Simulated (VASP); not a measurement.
# Sr3Pb (Pm-3m) in VASP: single point with r2SCAN

Aim: the single point of Sr3Pb with r2SCAN.

Program: VASP 6.6.1. These are calculated values, not measurements. Logs are shortened: lines on timing, memory, paths and dates and some standing lists are left out, and cuts for length are marked.

## (1) The cell of the first run

The structure is cubic, space group Pm-3m (No. 221). The conventional cell has a = 5.392 Å, b = 5.392 Å, c = 5.392 Å, α = 90.00°, β = 90.00°, γ = 90.00°. Sr (site symmetry 4/mmm) has 8 Sr at 3.81 Å and 4 Pb at 3.81 Å within 5.0 Å. Pb (site symmetry m-3m) has 12 Sr at 3.81 Å within 5.0 Å.

## (2) Single point, r2SCAN

Contents of POSCAR:

```
Sr3Pb
1.0
    5.3922131979      0.0000000000      0.0000000000
    0.0000000000      5.3922131979      0.0000000000
    0.0000000000      0.0000000000      5.3922131979
Sr Pb
3 1
Direct
    0.5000000000      0.0000000000      0.5000000000
    0.0000000000      0.5000000000      0.5000000000
    0.5000000000      0.5000000000      0.0000000000
    0.0000000000      0.0000000000      0.0000000000
```

Contents of INCAR.step1:

```
SYSTEM = Sr3Pb
PREC = Accurate
ENCUT = 520
ISMEAR = -1
SIGMA = 0.05
LREAL = .False.
LASPH = .True.
NELM = 60
NBANDS = 30
GGA = PE
ALGO = Normal
EDIFF = 1E-4
LWAVE = .True.
LCHARG = .False.
```

Contents of INCAR.step2:

```
SYSTEM = Sr3Pb
PREC = Accurate
ENCUT = 520
EDIFF = 1E-6
ISMEAR = -1
SIGMA = 0.05
LREAL = .False.
LASPH = .True.
NELM = 60
ALGO = Normal
ISIF = 2
LWAVE = .False.
LCHARG = .False.
METAGGA = R2SCAN
LMIXTAU = .True.
NBANDS = 30
ISTART = 1
```

Contents of KPOINTS:

```
Automatic mesh
0
Gamma
  8 8 8
  0 0 0
```

Potentials or basis: VASP PAW PBE potentials, release 64 (Sr_sv, Pb_d).

On the command line:

```sh
> cat potpaw_PBE.64/Sr_sv/POTCAR potpaw_PBE.64/Pb_d/POTCAR > POTCAR
> cp INCAR.step1 INCAR
> mpirun -np 1 vasp_std > vasp.out
> cp INCAR.step2 INCAR
> mpirun -np 1 vasp_std > vasp.out
```

OUTCAR:

```text
SYSTEM = Sr3Pb
   PREC = Accurate
   ENCUT = 520
   EDIFF = 1E-6
   ISMEAR = -1
   LREAL = .False.
   LASPH = .True.
   NELM = 60
   ISIF = 2
   METAGGA = R2SCAN
   ISTART = 1

 ion  position               nearest neighbor table
   1  0.500  0.000  0.500-   2 3.81   3 3.81   4 3.81   3 3.81   4 3.81   2 3.81   3 3.81   3 3.81
                             2 3.81   4 3.81   4 3.81   2 3.81
   2  0.000  0.500  0.500-   1 3.81   3 3.81   4 3.81   3 3.81   4 3.81   1 3.81   4 3.81   4 3.81
                             1 3.81   3 3.81   3 3.81   1 3.81
   3  0.500  0.500  0.000-   1 3.81   2 3.81   4 3.81   1 3.81   2 3.81   1 3.81   4 3.81   1 3.81
                             2 3.81   4 3.81   2 3.81   4 3.81
   4  0.000  0.000  0.000-   1 3.81   2 3.81   3 3.81   1 3.81   2 3.81   2 3.81   3 3.81   2 3.81
                             1 3.81   3 3.81   1 3.81   3 3.81

  LATTYP: Found a simple cubic cell.
 ALAT       =     5.3922131979

  Lattice vectors:

 A1 = (   5.3922131979,   0.0000000000,   0.0000000000)
 A2 = (   0.0000000000,   5.3922131979,   0.0000000000)
 A3 = (   0.0000000000,   0.0000000000,   5.3922131979)

Analysis of symmetry for initial positions (statically):
=====================================================================
 Subroutine PRICEL returns:
 Original cell was already a primitive cell.

 Routine SETGRP: Setting up the symmetry group for a
 simple cubic supercell.

 Subroutine GETGRP returns: Found 48 space group operations
 (whereof 48 operations were pure point group operations)
 out of a pool of 48 trial point group operations.

The static configuration has the point symmetry O_h .

Analysis of symmetry for dynamics (positions and initial velocities):
=====================================================================
 Subroutine PRICEL returns:
 Original cell was already a primitive cell.

 Routine SETGRP: Setting up the symmetry group for a
 simple cubic supercell.

 Subroutine GETGRP returns: Found 48 space group operations
 (whereof 48 operations were pure point group operations)
 out of a pool of 48 trial point group operations.

The dynamic configuration has the point symmetry O_h .

 Subroutine INISYM returns: Found 48 space group operations
 (whereof 48 operations are pure point group operations),
 and found     1 'primitive' translations

----------------------------------------------------------------------------------------

                                     Primitive cell

  volume of cell :     156.7838

  direct lattice vectors                    reciprocal lattice vectors
     5.392213198  0.000000000  0.000000000     0.185452608  0.000000000  0.000000000
     0.000000000  5.392213198  0.000000000     0.000000000  0.185452608  0.000000000
     0.000000000  0.000000000  5.392213198     0.000000000  0.000000000  0.185452608

  length of vectors
     5.392213198  5.392213198  5.392213198     0.185452608  0.185452608  0.185452608

  position of ions in fractional coordinates (direct lattice)
     0.500000000  0.000000000  0.500000000
     0.000000000  0.500000000  0.500000000
     0.500000000  0.500000000  0.000000000
     0.000000000  0.000000000  0.000000000

  ion indices of the primitive-cell ions
   primitive index   ion index
                 1           1
                 2           2
                 3           3
                 4           4

----------------------------------------------------------------------------------------

 KPOINTS: Automatic mesh

Automatic generation of k-mesh.
 Grid dimensions read from file:
 generate k-points for:    8    8    8

 Generating k-lattice:

  Cartesian coordinates                     Fractional coordinates (reciprocal lattice)
     0.023181576  0.000000000  0.000000000     0.125000000  0.000000000  0.000000000
     0.000000000  0.023181576  0.000000000     0.000000000  0.125000000  0.000000000
     0.000000000  0.000000000  0.023181576     0.000000000  0.000000000  0.125000000

  Length of vectors
     0.023181576  0.023181576  0.023181576

  Shift w.r.t. Gamma in fractional coordinates (k-lattice)
     0.000000000  0.000000000  0.000000000

 Subroutine IBZKPT returns following result:
 ===========================================

 Found     35 irreducible k-points:

 Following reciprocal coordinates:
            Coordinates               Weight
  0.000000  0.000000  0.000000      1.000000
  0.125000  0.000000  0.000000      6.000000
  0.250000  0.000000  0.000000      6.000000
  0.375000  0.000000  0.000000      6.000000
  0.500000  0.000000  0.000000      3.000000
  0.125000  0.125000  0.000000     12.000000
[... 16 lines left out ...]
  0.375000  0.375000  0.125000     24.000000
  0.500000  0.375000  0.125000     24.000000
 [... further k-points ...]
   k-points           NKPTS =     35   k-points in BZ     NKDIM =     35   number of bands    NBANDS=     30
   number of dos      NEDOS =    301   number of ions     NIONS =      4
   total plane-waves  NPLWV =  64000
   dimension x,y,z NGX =    40 NGY =   40 NGZ =   40
   dimension x,y,z NGXF=    80 NGYF=   80 NGZF=   80
   ions per type =               3   1
   NGX,Y,Z   is equivalent  to a cutoff of  12.33, 12.33, 12.33 a.u.
   NGXF,Y,Z  is equivalent  to a cutoff of  24.66, 24.66, 24.66 a.u.
 SYSTEM =  Sr3Pb
   PREC   = accura    normal or accurate (medium, high low for compatibility)
   ISTART =      1    job   : 0-new  1-cont  2-samecut
   ICHARG =      0    charge: 1-file 2-atom 10-const
   ISPIN  =      1    spin polarized calculation?
   LNONCOLLINEAR =      F non collinear calculations
   LSORBIT =      F    spin-orbit coupling
   LASPH  =      T    aspherical Exc in radial PAW
   ENCUT  =  520.0 eV  38.22 Ry    6.18 a.u.  10.03 10.03 10.03*2*pi/ulx,y,z
   NELM   =     60;   NELMIN=  2; NELMDL=  0     # of ELM steps
   EDIFF  = 0.1E-05   stopping-criterion for ELM
   LREAL  =      F    real-space projection
   EDIFFG = 0.1E-04   stopping-criterion for IOM
   NSW    =      0    number of steps for IOM
   IBRION =     -1    ionic relax: 0-MD 1-quasi-New 2-CG
   NFREE  =      0    steps in history (QN), initial steepest desc. (CG)
   ISIF   =      2    stress and relaxation
   ISYM   =      2    0-nonsym 1-usesym 2-fastsym
   POTIM  = 0.5000    time-step for ionic-motion
   TEBEG  =    0.0;   TEEND  =   0.0 temperature during run
   PSTRESS=    0.0 pullay stress
   NELECT =      44.0000    total number of electrons
   NUPDOWN=      -1.0000    fix difference up-down
   EMIN   =  10.00;   EMAX   =-10.00  energy-range for DOS
   EFERMI =   0.00;   METHOD = LEGACY
   ISMEAR =    -1;   SIGMA  =   0.05  broadening in eV -4-tet -1-fermi 0-gaus
   EFERMI_NEDOS =   21; number of points for ismear=-14 and -15
   IALGO  =     38    algorithm
   IMIX   =      4    mixing-type and parameters
     AMIX     =   0.40;   BMIX     =  1.00
     AMIX_MAG =   1.60;   BMIX_MAG =  1.00
  volume/ion in A,a.u.               =      39.20       264.51
  Fermi-wavevector in a.u.,A,eV,Ry     =   1.071829  2.025462 15.630598  1.148817
  Thomas-Fermi vector in A             =   2.207581
   LORBIT       =      0    0 simple, 1 ext, 2 COOP (PROOUT), +10 PAW based schemes
   METAGGA = R2SCAN    functional components
   LHFCALC =     F    Hartree Fock is set to
   AEXX    =    0.0000 exact exchange contribution
   IVDW    =     0    specifies the selected vdW correction
   LEPSILON=     F    determine dielectric tensor
   LRPA    =     F    only Hartree local field effects (RPA)
 non-spin polarized calculation
  energy-cutoff  :      520.00
  volume of cell :      156.78
 maximum number of plane-waves:      4260
   NGX = 21   NGY = 21   NGZ = 21

 number of electron      44.0000008 magnetization

 Free energy of the ion-electron system (eV)
  ---------------------------------------------------
  ext. energy  EPLUGINS =         0.00000000
  ---------------------------------------------------
  free energy    TOTEN  =      -103.28398376 eV

  energy without entropy =     -103.27590426  energy(sigma->0) =     -103.27994401

 E-fermi :   3.1827     XC(G=0):  -9.0359

 val. band max:        3.1657109645   @ k =   0.5000   0.3750   0.3750
 cond. band min:       3.1900636719   @ k =   0.3750   0.3750   0.3750
 fundamental gap:      0.0243527075
 Fermi energy:         3.1826817350

 k-point     1 :       0.0000    0.0000    0.0000
  band No.  band energies     occupation
      1     -34.4099      2.00000
      2     -34.3470      2.00000
      3     -34.3470      2.00000
      4     -15.9811      2.00000
      5     -15.9811      2.00000
      6     -15.9811      2.00000
[... 22 lines left out ...]
     29       7.3922      0.00000
     30       7.3922      0.00000

 k-point     2 :       0.1250    0.0000    0.0000
  band No.  band energies     occupation
      1     -34.4078      2.00000
      2     -34.3491      2.00000
      3     -34.3470      2.00000
      4     -15.9730      2.00000
      5     -15.9730      2.00000
      6     -15.9690      2.00000
[... 22 lines left out ...]
     29       7.2251      0.00000
     30       7.4652      0.00000

 k-point     3 :       0.2500    0.0000    0.0000
  band No.  band energies     occupation
      1     -34.4019      2.00000
      2     -34.3550      2.00000
      3     -34.3469      2.00000
      4     -15.9513      2.00000
      5     -15.9513      2.00000
      6     -15.9337      2.00000
[... 22 lines left out ...]
     29       6.8397      0.00000
     30       7.4347      0.00000

 k-point     4 :       0.3750    0.0000    0.0000
  band No.  band energies     occupation
      1     -34.3939      2.00000
      2     -34.3630      2.00000
      3     -34.3469      2.00000
      4     -15.9247      2.00000
      5     -15.9247      2.00000
      6     -15.8788      2.00000
[... 22 lines left out ...]
     29       6.4532      0.00000
     30       7.0021      0.00000

 k-point     5 :       0.5000    0.0000    0.0000
  band No.  band energies     occupation
      1     -34.3889      2.00000
      2     -34.3679      2.00000
      3     -34.3468      2.00000
      4     -15.9112      2.00000
      5     -15.9112      2.00000
      6     -15.8223      2.00000
[... 22 lines left out ...]
     29       6.2825      0.00000
     30       6.5693      0.00000
[... 526 lines left out ...]
     29       6.5534      0.00000
     30       6.7736      0.00000

 k-point    22 :       0.5000    0.2500    0.1250
  band No.  band energies     occupation
      1     -34.3815      2.00000
      2     -34.3678      2.00000
      3     -34.3541      2.00000
      4     -15.9793      2.00000
      5     -15.9016      2.00000
      6     -15.8384      2.00000
[... 22 lines left out ...]
     29       6.4079      0.00000
     30       6.5011      0.00000

 k-point    23 :       0.3750    0.3750    0.1250
  band No.  band energies     occupation
      1     -34.3799      2.00000
      2     -34.3647      2.00000
      3     -34.3587      2.00000
      4     -15.9985      2.00000
      5     -15.9185      2.00000
      6     -15.8389      2.00000
[... 22 lines left out ...]
     29       6.5604      0.00000
     30       6.8855      0.00000

 k-point    24 :       0.5000    0.3750    0.1250
  band No.  band energies     occupation
      1     -34.3752      2.00000
      2     -34.3677      2.00000
      3     -34.3603      2.00000
      4     -15.9981      2.00000
      5     -15.9357      2.00000
      6     -15.8398      2.00000
[... 22 lines left out ...]
     29       6.4067      0.00000
     30       6.6529      0.00000

 [... further k-points ...]

------------------------ aborting loop because EDIFF is reached ----------------------------------------

  FORCE on cell =-STRESS in cart. coord.  units (eV):
  Direction    XX          YY          ZZ          XY          YZ          ZX
  --------------------------------------------------------------------------------------
  -------------------------------------------------------------------------------------
  Total        0.0316324      0.0316324      0.0316324     -0.0000000      0.0000000      0.0000000
  in kB        0.3232524      0.3232524      0.3232524     -0.0000000      0.0000000      0.0000000
  external PRESSURE =       0.3232524 kB  Pullay stress =       0.0000000 kB

 VOLUME and BASIS-vectors are now :
 -----------------------------------------------------------------------------
  energy-cutoff  :      520.00
  volume of cell :      156.78
      direct lattice vectors                 reciprocal lattice vectors
     5.392213198  0.000000000  0.000000000     0.185452608  0.000000000  0.000000000
     0.000000000  5.392213198  0.000000000     0.000000000  0.185452608  0.000000000
     0.000000000  0.000000000  5.392213198     0.000000000  0.000000000  0.185452608

 POSITION                                       TOTAL-FORCE (eV/Angst)
 -----------------------------------------------------------------------------------
      2.69611      0.00000      2.69611         0.000000      0.000000      0.000000
      0.00000      2.69611      2.69611         0.000000      0.000000      0.000000
      2.69611      2.69611      0.00000         0.000000      0.000000      0.000000
      0.00000      0.00000      0.00000         0.000000      0.000000      0.000000
 -----------------------------------------------------------------------------------
    total drift:                               -0.000000     -0.000000     -0.000000

  FREE ENERGIE OF THE ION-ELECTRON SYSTEM (eV)
  ---------------------------------------------------
  free  energy   TOTEN  =      -103.2839837556 eV

  energy  without entropy=     -103.2759042645  energy(sigma->0) =     -103.27994401
```

Run time: 6.1 min. Hardware: 1 thread of Intel Xeon Platinum 8488C (Sapphire Rapids), shared host; peak memory 0.35 GiB.

What came out:

* Free energy: -103.2840 eV
* Pressure: 0.0 GPa
* Band gap on the k mesh: zero (bands 22 and 23 overlap by 0.30 eV)

Caveat: the PAW data sets were made with another functional, which shifts forces and pressure a little; spin-orbit coupling is left out, which moves the levels of the heavy elements.
